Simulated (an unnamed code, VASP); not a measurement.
# Te2Mo in two plane-wave programs

Aim: how closely do two programs agree when they are given the same cell, functional and k mesh?

Program: the unnamed code. Level of theory: plane waves, with VASP 6.6.1 beside it; elastic constants at PBEsol and elastic constants at LDA. Results are calculated unless marked as measured.

The database entry behind the starting cell has ideal inner coordinates that were not refined, so it need not match the best structure at ambient conditions.

### 1. The starting structure

It takes space group P6_3/mmc (No. 194, hexagonal). Conventional cell: a = 3.503 Å, b = 3.503 Å, c = 14.133 Å, α = 90.00°, β = 90.00°, γ = 120.00°. Nearest to Te lie 3 Mo at 2.71 Å. Nearest to Mo lie 6 Te at 2.71 Å. Farther neighbours and most contacts between anions are not listed.

### 2. VASP: elastic constants, PBEsol

Elastic constants are differences of stresses under small strains, so they test the stress and the mesh.

Lines of VASP's logs that name or quote its potential files are left out.

File INCAR:

```
SYSTEM = Te2Mo
PREC = Accurate
ENCUT = 650
EDIFF = 1E-07
NELM = 100
ISMEAR = 0
SIGMA = 0.03
LREAL = .FALSE.
ALGO = Normal
GGA = PS
NBANDS = 32
LORBIT = 11
LWAVE = .FALSE.
LCHARG = .FALSE.
KPAR = 4
IBRION = 6
NFREE = 2
POTIM = 0.015
ISIF = 3
NSW = 1
```

File POSCAR:

```
Te2Mo
1.0
    3.5031412707      0.0000000000      0.0000000000
   -1.7515706353      3.0338093335      0.0000000000
    0.0000000000      0.0000000000     14.1334541328
Te Mo
4 2
Direct
    0.6666666667      0.3333333333      0.3777290623
    0.3333333333      0.6666666667      0.8777290623
    0.6666666667      0.3333333333      0.1222709377
    0.3333333333      0.6666666667      0.6222709377
    0.6666666667      0.3333333333      0.7500000000
    0.3333333333      0.6666666667      0.2500000000
```

File KPOINTS:

```
Automatic mesh
0
Gamma
8 8 2
0 0 0
```

Potentials, in the order of the species: Te and Mo_sv (PBE family, release 64).

The run is started by

```
$ mpirun -np 4 vasp_std
```

Numbers of over 12 decimals in the logs are rounded to 6 here.

The log of the run:

```text
[banner, memory and clock lines left out]
running    4 mpi-ranks, on    1 nodes
 distrk:  each k-point on    1 cores,    4 groups
 distr:  one band on    1 cores,    1 groups

 POSCAR found type information on POSCAR TeMo
 POSCAR found :  2 types and       6 ions
|                                                                             |
|               ----> ADVICE to this user running VASP <----                  |
|                                                                             |
|     You enforced a specific xc type in the INCAR file but a different       |
|     [... a line on the potential file left out ...]
|     I HOPE YOU KNOW WHAT YOU ARE DOING!                                     |
|                                                                             |

 LDA part: xc-table for (Slater+PW92), standard interpolation
 POSCAR, INCAR and KPOINTS ok, starting setup
 FFT: planning ... GRIDC
 FFT: planning ... GRID_SOFT
 FFT: planning ... GRID
 WAVECAR not read
 entering main loop
       N       E                     dE             d eps       ncg     rms          rms(c)
DAV:   1     0.458562257668E+03    0.45856E+03   -0.30259E+04  1448   0.174E+03
DAV:   2    -0.142387367052E+02   -0.47280E+03   -0.46248E+03  1600   0.368E+02
DAV:   3    -0.401754043248E+02   -0.25937E+02   -0.25370E+02  1608   0.721E+01
DAV:   4    -0.408511210046E+02   -0.67572E+00   -0.67303E+00  1552   0.116E+01
DAV:   5    -0.408704977843E+02   -0.19377E-01   -0.19368E-01  1736   0.199E+00    0.232E+01
DAV:   6    -0.399291939130E+02    0.94130E+00   -0.87415E+00  1464   0.150E+01    0.892E+00
DAV:   7    -0.398333718102E+02    0.95822E-01   -0.78713E+00  1400   0.117E+01    0.646E+00
DAV:   8    -0.393941829471E+02    0.43919E+00   -0.16207E+00  1544   0.597E+00    0.312E+00
DAV:   9    -0.393927672229E+02    0.14157E-02   -0.24588E-01  1656   0.224E+00    0.123E+00
DAV:  10    -0.393856085761E+02    0.71586E-02   -0.46090E-02  1512   0.114E+00    0.308E-01
DAV:  11    -0.393857961329E+02   -0.18756E-03   -0.25881E-03  1616   0.254E-01    0.241E-01
DAV:  12    -0.393857220233E+02    0.74110E-04   -0.27088E-04  1536   0.805E-02    0.159E-01
DAV:  13    -0.393856840160E+02    0.38007E-04   -0.12393E-04  1600   0.586E-02    0.721E-02
DAV:  14    -0.393856834710E+02    0.54502E-06   -0.80171E-06  1600   0.117E-02    0.515E-02
DAV:  15    -0.393856821831E+02    0.12879E-05   -0.16344E-06  1536   0.664E-03    0.260E-02
DAV:  16    -0.393856811874E+02    0.99565E-06   -0.17546E-06  1512   0.612E-03    0.130E-02
DAV:  17    -0.393856809651E+02    0.22230E-06   -0.44066E-07  1256   0.295E-03    0.181E-03
DAV:  18    -0.393856809303E+02    0.34835E-07   -0.72034E-08   824   0.130E-03
   1 F= -.39385681E+02 E0= -.39385681E+02  d E =-.291312E-48
[... from here on, the cycles between the ionic steps are left out ...]
   2 F= -.39362625E+02 E0= -.39362625E+02  d E =-.219801E-28
  13 F= -.39375475E+02 E0= -.39375475E+02  d E =-.967484E-49
  14 F= -.39384914E+02 E0= -.39384914E+02  d E =-.442689E-50
  15 F= -.39384914E+02 E0= -.39384914E+02  d E =-.623839E-49
  16 F= -.39384262E+02 E0= -.39384262E+02  d E =-.568790E-49
  17 F= -.39384319E+02 E0= -.39384319E+02  d E =-.281196E-50
  18 F= -.39384078E+02 E0= -.39384078E+02  d E =-.158410E-47
  19 F= -.39384078E+02 E0= -.39384078E+02  d E =-.413326E-50
  20 F= -.39383264E+02 E0= -.39383264E+02  d E =-.661661E-49
 Finite differences progress:
  Degree of freedom:  10/ 10
  Displacement:        1/  2
  Total:              19/ 20
 bond charge predicted
       N       E                     dE             d eps       ncg     rms          rms(c)
DAV:   1    -0.393664847189E+02    0.16779E-01   -0.64170E+00  1280   0.162E+01    0.519E-01
DAV:   2    -0.393835579495E+02   -0.17073E-01   -0.18019E-01  1496   0.248E+00    0.139E-01
DAV:   3    -0.393832696491E+02    0.28830E-03   -0.23789E-03  1600   0.278E-01    0.109E-01
DAV:   4    -0.393832765411E+02   -0.68921E-05   -0.57486E-04  1552   0.114E-01    0.602E-02
DAV:   5    -0.393832636830E+02    0.12858E-04   -0.57385E-05  1624   0.422E-02    0.383E-02
DAV:   6    -0.393832637067E+02   -0.23705E-07   -0.12184E-05  1616   0.208E-02    0.243E-02
DAV:   7    -0.393832639179E+02   -0.21121E-06   -0.45068E-06  1616   0.132E-02    0.904E-03
DAV:   8    -0.393832638411E+02    0.76802E-07   -0.42423E-07  1312   0.463E-03
  21 F= -.39383264E+02 E0= -.39383264E+02  d E =-.429136E-48
 Finite differences progress:
  Degree of freedom:  10/ 10
  Displacement:        2/  2
  Total:              20/ 20
```

OUTCAR, selected parts (step 2):

```text
ion  position               nearest neighbor table
   1  0.667  0.333  0.378-   6 2.71   6 2.71   6 2.71   3 3.61
   2  0.333  0.667  0.878-   5 2.71   5 2.71   5 2.71   4 3.61
   3  0.667  0.333  0.122-   6 2.71   6 2.71   6 2.71   1 3.61
   4  0.333  0.667  0.622-   5 2.71   5 2.71   5 2.71   2 3.61
   5  0.667  0.333  0.750-   2 2.71   4 2.71   2 2.71   4 2.71   2 2.71   4 2.71
   6  0.333  0.667  0.250-   1 2.71   3 2.71   1 2.71   3 2.71   1 2.71   3 2.71

  LATTYP: Found a hexagonal cell.
 ALAT       =     3.5031412707
 C/A-ratio  =     4.0345087568

 Subroutine GETGRP returns: Found 24 space group operations
 (whereof 12 operations were pure point group operations)

The static configuration has the point symmetry D_3d.
 The point group associated with its full space group is D_6h.

 Found     20 irreducible k-points:

   k-points           NKPTS =     20   k-points in BZ     NKDIM =     20   number of bands    NBANDS=     32

   dimension x,y,z NGX =    30 NGY =   30 NGZ =  120
   dimension x,y,z NGXF=    60 NGYF=   60 NGZF=  240

   ENCUT  =  650.0 eV  47.77 Ry    6.91 a.u.   7.28  7.28 29.38*2*pi/ulx,y,z

   NELECT =      52.0000    total number of electrons

 k-points in reciprocal lattice and weights: Automatic mesh
   0.00000000  0.00000000  0.00000000       0.008
   0.12500000  0.00000000  0.00000000       0.047
   0.25000000  0.00000000  0.00000000       0.047
   0.37500000  0.00000000  0.00000000       0.047
   0.50000000  0.00000000  0.00000000       0.023
   0.12500000  0.12500000  0.00000000       0.047
   0.25000000  0.12500000  0.00000000       0.094
   0.37500000  0.12500000  0.00000000       0.094
   0.25000000  0.25000000  0.00000000       0.047
[...]
0.25000000  0.25000000  0.50000000       0.047
   0.37500000  0.25000000  0.50000000       0.047

 average (electrostatic) potential at core
       1 -86.0674       2 -86.0797       3 -86.0717       4 -86.0598       5 -73.3224
       6 -73.3222

 E-fermi :   8.2152

 k-point     1 :       0.0000    0.0000    0.0000
  band No.  band energies     occupation
    ...
     22       6.9391      2.00000
     23       6.9682      2.00000
     24       6.9682      2.00000
     25       7.5047      2.00000
     26       7.9116      2.00000
     27      10.9474      0.00000
     28      10.9474      0.00000
     29      11.0611      0.00000
     30      11.0611      0.00000
     31      11.1941      0.00000
    ...

 k-point     2 :       0.1250    0.0000    0.0000
  band No.  band energies     occupation
    ...
     22       6.6974      2.00000
     23       6.8737      2.00000
     24       6.9241      2.00000
     25       7.6892      2.00000
     26       7.8000      2.00000
     27      10.2404      0.00000
     28      10.3226      0.00000
     29      10.3391      0.00000
     30      10.4079      0.00000
     31      10.7045      0.00000
    ...

 k-point     3 :       0.2500    0.0000    0.0000
  band No.  band energies     occupation
    ...
     22       6.7778      2.00000
     23       6.8438      2.00000
     24       6.8484      2.00000
     25       7.0478      2.00000
     26       7.1251      2.00000
     27       9.1394      0.00000
     28       9.7133      0.00000
     29       9.9022      0.00000
     30       9.9116      0.00000
     31      10.1803      0.00000
    ...

 Eigenvectors and eigenvalues of the dynamical matrix
 ----------------------------------------------------

   1 f  =    8.736050 THz    54.890222 2PiTHz  291.403265 cm-1    36.129384 meV
             X         Y         Z           dx          dy          dz
      1.751571  1.011270  5.338616     0.000000    0.000000   -0.260015
     -0.000000  2.022540 12.405343     0.000000    0.000000    0.260015
      1.751571  1.011270  1.728111     0.000000    0.000000   -0.260015
     -0.000000  2.022540  8.794838     0.000000    0.000000    0.260015
      1.751571  1.011270 10.600091     0.000000    0.000000   -0.603973
     -0.000000  2.022540  3.533364    -0.000000   -0.000000    0.603973

   2 f  =    8.585033 THz    53.941355 2PiTHz  286.365888 cm-1    35.504829 meV
             X         Y         Z           dx          dy          dz
      1.751571  1.011270  5.338616     0.000000   -0.000000    0.261343
     -0.000000  2.022540 12.405343     0.000000   -0.000000    0.261343
      1.751571  1.011270  1.728111     0.000000   -0.000000    0.261343
     -0.000000  2.022540  8.794838     0.000000   -0.000000    0.261343
      1.751571  1.011270 10.600091     0.000000   -0.000000   -0.602827
     -0.000000  2.022540  3.533364    -0.000000    0.000000   -0.602827

   3 f  =    7.053980 THz    44.321464 2PiTHz  235.295446 cm-1    29.172904 meV
             X         Y         Z           dx          dy          dz
      1.751571  1.011270  5.338616    -0.131132   -0.224123    0.000000
     -0.000000  2.022540 12.405343     0.131132    0.224123    0.000000
      1.751571  1.011270  1.728111    -0.131132   -0.224123   -0.000000
     -0.000000  2.022540  8.794838     0.131132    0.224123   -0.000000
      1.751571  1.011270 10.600091    -0.305159   -0.521560   -0.000000
     -0.000000  2.022540  3.533364     0.305159    0.521560    0.000000

   4 f  =    7.053980 THz    44.321464 2PiTHz  235.295446 cm-1    29.172904 meV
             X         Y         Z           dx          dy          dz
      1.751571  1.011270  5.338616    -0.224123    0.131132    0.000000
     -0.000000  2.022540 12.405343     0.224123   -0.131132    0.000000
      1.751571  1.011270  1.728111    -0.224123    0.131132   -0.000000
     -0.000000  2.022540  8.794838     0.224123   -0.131132   -0.000000
      1.751571  1.011270 10.600091    -0.521560    0.305159   -0.000000
     -0.000000  2.022540  3.533364     0.521560   -0.305159   -0.000000

   5 f  =    7.050350 THz    44.298656 2PiTHz  235.174364 cm-1    29.157892 meV
             X         Y         Z           dx          dy          dz
      1.751571  1.011270  5.338616     0.131929    0.225490    0.000000
     -0.000000  2.022540 12.405343     0.131929    0.225490    0.000000
      1.751571  1.011270  1.728111     0.131929    0.225490   -0.000000
     -0.000000  2.022540  8.794838     0.131929    0.225490   -0.000000
      1.751571  1.011270 10.600091    -0.304464   -0.520384    0.000000
     -0.000000  2.022540  3.533364    -0.304464   -0.520384   -0.000000

   6 f  =    7.050350 THz    44.298656 2PiTHz  235.174364 cm-1    29.157892 meV
             X         Y         Z           dx          dy          dz
      1.751571  1.011270  5.338616     0.225490   -0.131929    0.000000
     -0.000000  2.022540 12.405343     0.225490   -0.131929    0.000000
      1.751571  1.011270  1.728111     0.225490   -0.131929   -0.000000
     -0.000000  2.022540  8.794838     0.225490   -0.131929   -0.000000
      1.751571  1.011270 10.600091    -0.520384    0.304464    0.000000
     -0.000000  2.022540  3.533364    -0.520384    0.304464    0.000000

   7 f  =    5.190194 THz    32.610948 2PiTHz  173.126222 cm-1    21.464906 meV
             X         Y         Z           dx          dy          dz
      1.751571  1.011270  5.338616     0.000000   -0.000000   -0.500000
     -0.000000  2.022540 12.405343     0.000000   -0.000000   -0.500000
      1.751571  1.011270  1.728111     0.000000   -0.000000    0.500000
     -0.000000  2.022540  8.794838     0.000000   -0.000000    0.500000
      1.751571  1.011270 10.600091    -0.000000   -0.000000   -0.000000
     -0.000000  2.022540  3.533364     0.000000   -0.000000    0.000000

   8 f  =    5.143983 THz    32.320596 2PiTHz  171.584792 cm-1    21.273793 meV
             X         Y         Z           dx          dy          dz
      1.751571  1.011270  5.338616     0.000000   -0.000000    0.500000
     -0.000000  2.022540 12.405343    -0.000000    0.000000   -0.500000
      1.751571  1.011270  1.728111     0.000000   -0.000000   -0.500000
     -0.000000  2.022540  8.794838    -0.000000   -0.000000    0.500000
      1.751571  1.011270 10.600091     0.000000    0.000000   -0.000000
     -0.000000  2.022540  3.533364     0.000000   -0.000000   -0.000000

   9 f  =    3.548697 THz    22.297123 2PiTHz  118.371803 cm-1    14.676226 meV
             X         Y         Z           dx          dy          dz
      1.751571  1.011270  5.338616     0.252501    0.431559   -0.000000
     -0.000000  2.022540 12.405343     0.252501    0.431559    0.000000
      1.751571  1.011270  1.728111    -0.252501   -0.431559    0.000000
     -0.000000  2.022540  8.794838    -0.252501   -0.431559   -0.000000
      1.751571  1.011270 10.600091     0.000000    0.000000    0.000000
     -0.000000  2.022540  3.533364     0.000000   -0.000000   -0.000000

  10 f  =    3.548697 THz    22.297123 2PiTHz  118.371803 cm-1    14.676226 meV
             X         Y         Z           dx          dy          dz
      1.751571  1.011270  5.338616     0.431559   -0.252501   -0.000000
     -0.000000  2.022540 12.405343     0.431559   -0.252501    0.000000
      1.751571  1.011270  1.728111    -0.431559    0.252501    0.000000
     -0.000000  2.022540  8.794838    -0.431559    0.252501   -0.000000
      1.751571  1.011270 10.600091    -0.000000    0.000000    0.000000
     -0.000000  2.022540  3.533364     0.000000   -0.000000    0.000000

  11 f  =    3.504147 THz    22.017203 2PiTHz  116.885750 cm-1    14.491979 meV
             X         Y         Z           dx          dy          dz
      1.751571  1.011270  5.338616    -0.252506   -0.431556   -0.000000
     -0.000000  2.022540 12.405343     0.252506    0.431556    0.000000
      1.751571  1.011270  1.728111     0.252506    0.431556    0.000000
     -0.000000  2.022540  8.794838    -0.252506   -0.431556   -0.000000
      1.751571  1.011270 10.600091     0.000000    0.000000    0.000000
     -0.000000  2.022540  3.533364    -0.000000   -0.000000   -0.000000

  12 f  =    3.504147 THz    22.017203 2PiTHz  116.885750 cm-1    14.491979 meV
             X         Y         Z           dx          dy          dz
      1.751571  1.011270  5.338616     0.431556   -0.252506    0.000000
     -0.000000  2.022540 12.405343    -0.431556    0.252506    0.000000
      1.751571  1.011270  1.728111    -0.431556    0.252506   -0.000000
     -0.000000  2.022540  8.794838     0.431556   -0.252506   -0.000000
      1.751571  1.011270 10.600091     0.000000   -0.000000   -0.000000
     -0.000000  2.022540  3.533364    -0.000000    0.000000   -0.000000

  13 f  =    0.845834 THz     5.314529 2PiTHz   28.213969 cm-1     3.498085 meV
             X         Y         Z           dx          dy          dz
      1.751571  1.011270  5.338616     0.000000    0.000000    0.427074
     -0.000000  2.022540 12.405343    -0.000000   -0.000000   -0.427074
      1.751571  1.011270  1.728111     0.000000    0.000000    0.427074
     -0.000000  2.022540  8.794838    -0.000000   -0.000000   -0.427074
      1.751571  1.011270 10.600091    -0.000000   -0.000000   -0.367717
     -0.000000  2.022540  3.533364     0.000000    0.000000    0.367717
    [... 43 further lines ...]
      1.751571  1.011270 10.600091     0.307972   -0.204095    0.000000
     -0.000000  2.022540  3.533364     0.307972   -0.204095    0.000000

 ELASTIC MODULI CONTR FROM IONIC RELAXATION (kBar)
 Direction    XX          YY          ZZ          XY          YZ          ZX
 --------------------------------------------------------------------------------
 XX        -327.0990   -179.4134   -669.5675     -0.0000      0.0000      0.0000
 YY        -179.4134   -327.0990   -669.5675     -0.0000      0.0000     -0.0000
 ZZ        -669.5675   -669.5675  -1770.2261     -0.0000      0.0000     -0.0000
 XY          -0.0000     -0.0000     -0.0000    -73.8428      0.0000     -0.0000
 YZ           0.0000      0.0000      0.0000     -0.0000   -788.6023     -0.0000
 ZX           0.0000     -0.0000     -0.0000     -0.0000     -0.0000   -788.6029
 --------------------------------------------------------------------------------

 TOTAL ELASTIC MODULI (kBar)
 Direction    XX          YY          ZZ          XY          YZ          ZX
 --------------------------------------------------------------------------------
 XX        1281.7870    296.0506     74.9390      0.0000      0.0000      0.0000
 YY         296.0506   1281.7870     74.9390      0.0000      0.0000     -0.0000
 ZZ          74.9390     74.9390    286.0416      0.0000      0.0000     -0.0000
 XY           0.0000      0.0000      0.0000    492.8682      0.0000     -0.0000
 YZ           0.0000      0.0000      0.0000     -0.0000    179.2346      0.0000
 ZX           0.0000     -0.0000     -0.0000     -0.0000      0.0000    179.2340
 --------------------------------------------------------------------------------

 total charge
# of ion       s       p       d       tot
------------------------------------------
    1        1.386   1.973   0.065   3.424
    2        1.386   1.973   0.065   3.424
    3        1.386   1.973   0.065   3.424
    4        1.386   1.973   0.065   3.424
    5        2.258   6.148   4.002  12.409
    6        2.258   6.148   4.002  12.409
--------------------------------------------------
tot         10.061  20.187   8.264  38.512

[... 3 further parts left out ...]
```

CONTCAR:

```
Te2Mo
   1.00000000000000
     3.5031412707000000    0.0000000000000000    0.0000000000000000
    -1.7515706353000000    3.0338093334999998    0.0000000000000000
     0.0000000000000000    0.0000000000000000   14.1334541328000007
  Te              Mo
     4     2
Direct
     0.6666666667000030    0.3333333332999970    0.3777290622999985
     0.3333333332999970    0.6666666667000030    0.8777290622999985
     0.6666666667000030    0.3333333332999970    0.1222709377000015
     0.3333333332999970    0.6666666667000030    0.6222709377000015
     0.6666666667000029    0.3333333332999970    0.7489386883164542
     0.3333333332999970    0.6666666667000030    0.2500000000000000
```

This run has no spin polarisation, although Mo can carry a moment. LASPH is off, so gradient terms of the non-spherical density inside the spheres are left out; for open d or f shells this can shift gaps and moments.

(Continued in part 2 of 2.)

[Lines on the potential files, build, host, timing and source positions are cut from VASP's logs without a mark.]

[Logs are printed without paths, hosts, clocks, repeated set-up lines and the standing remarks that a program may print on its own settings, such as how far it seeks lower states.]

[Hosts, paths, dates, database ids (printed as entryN), source tags and the programs' standing remarks are cut or masked in the printed files.]
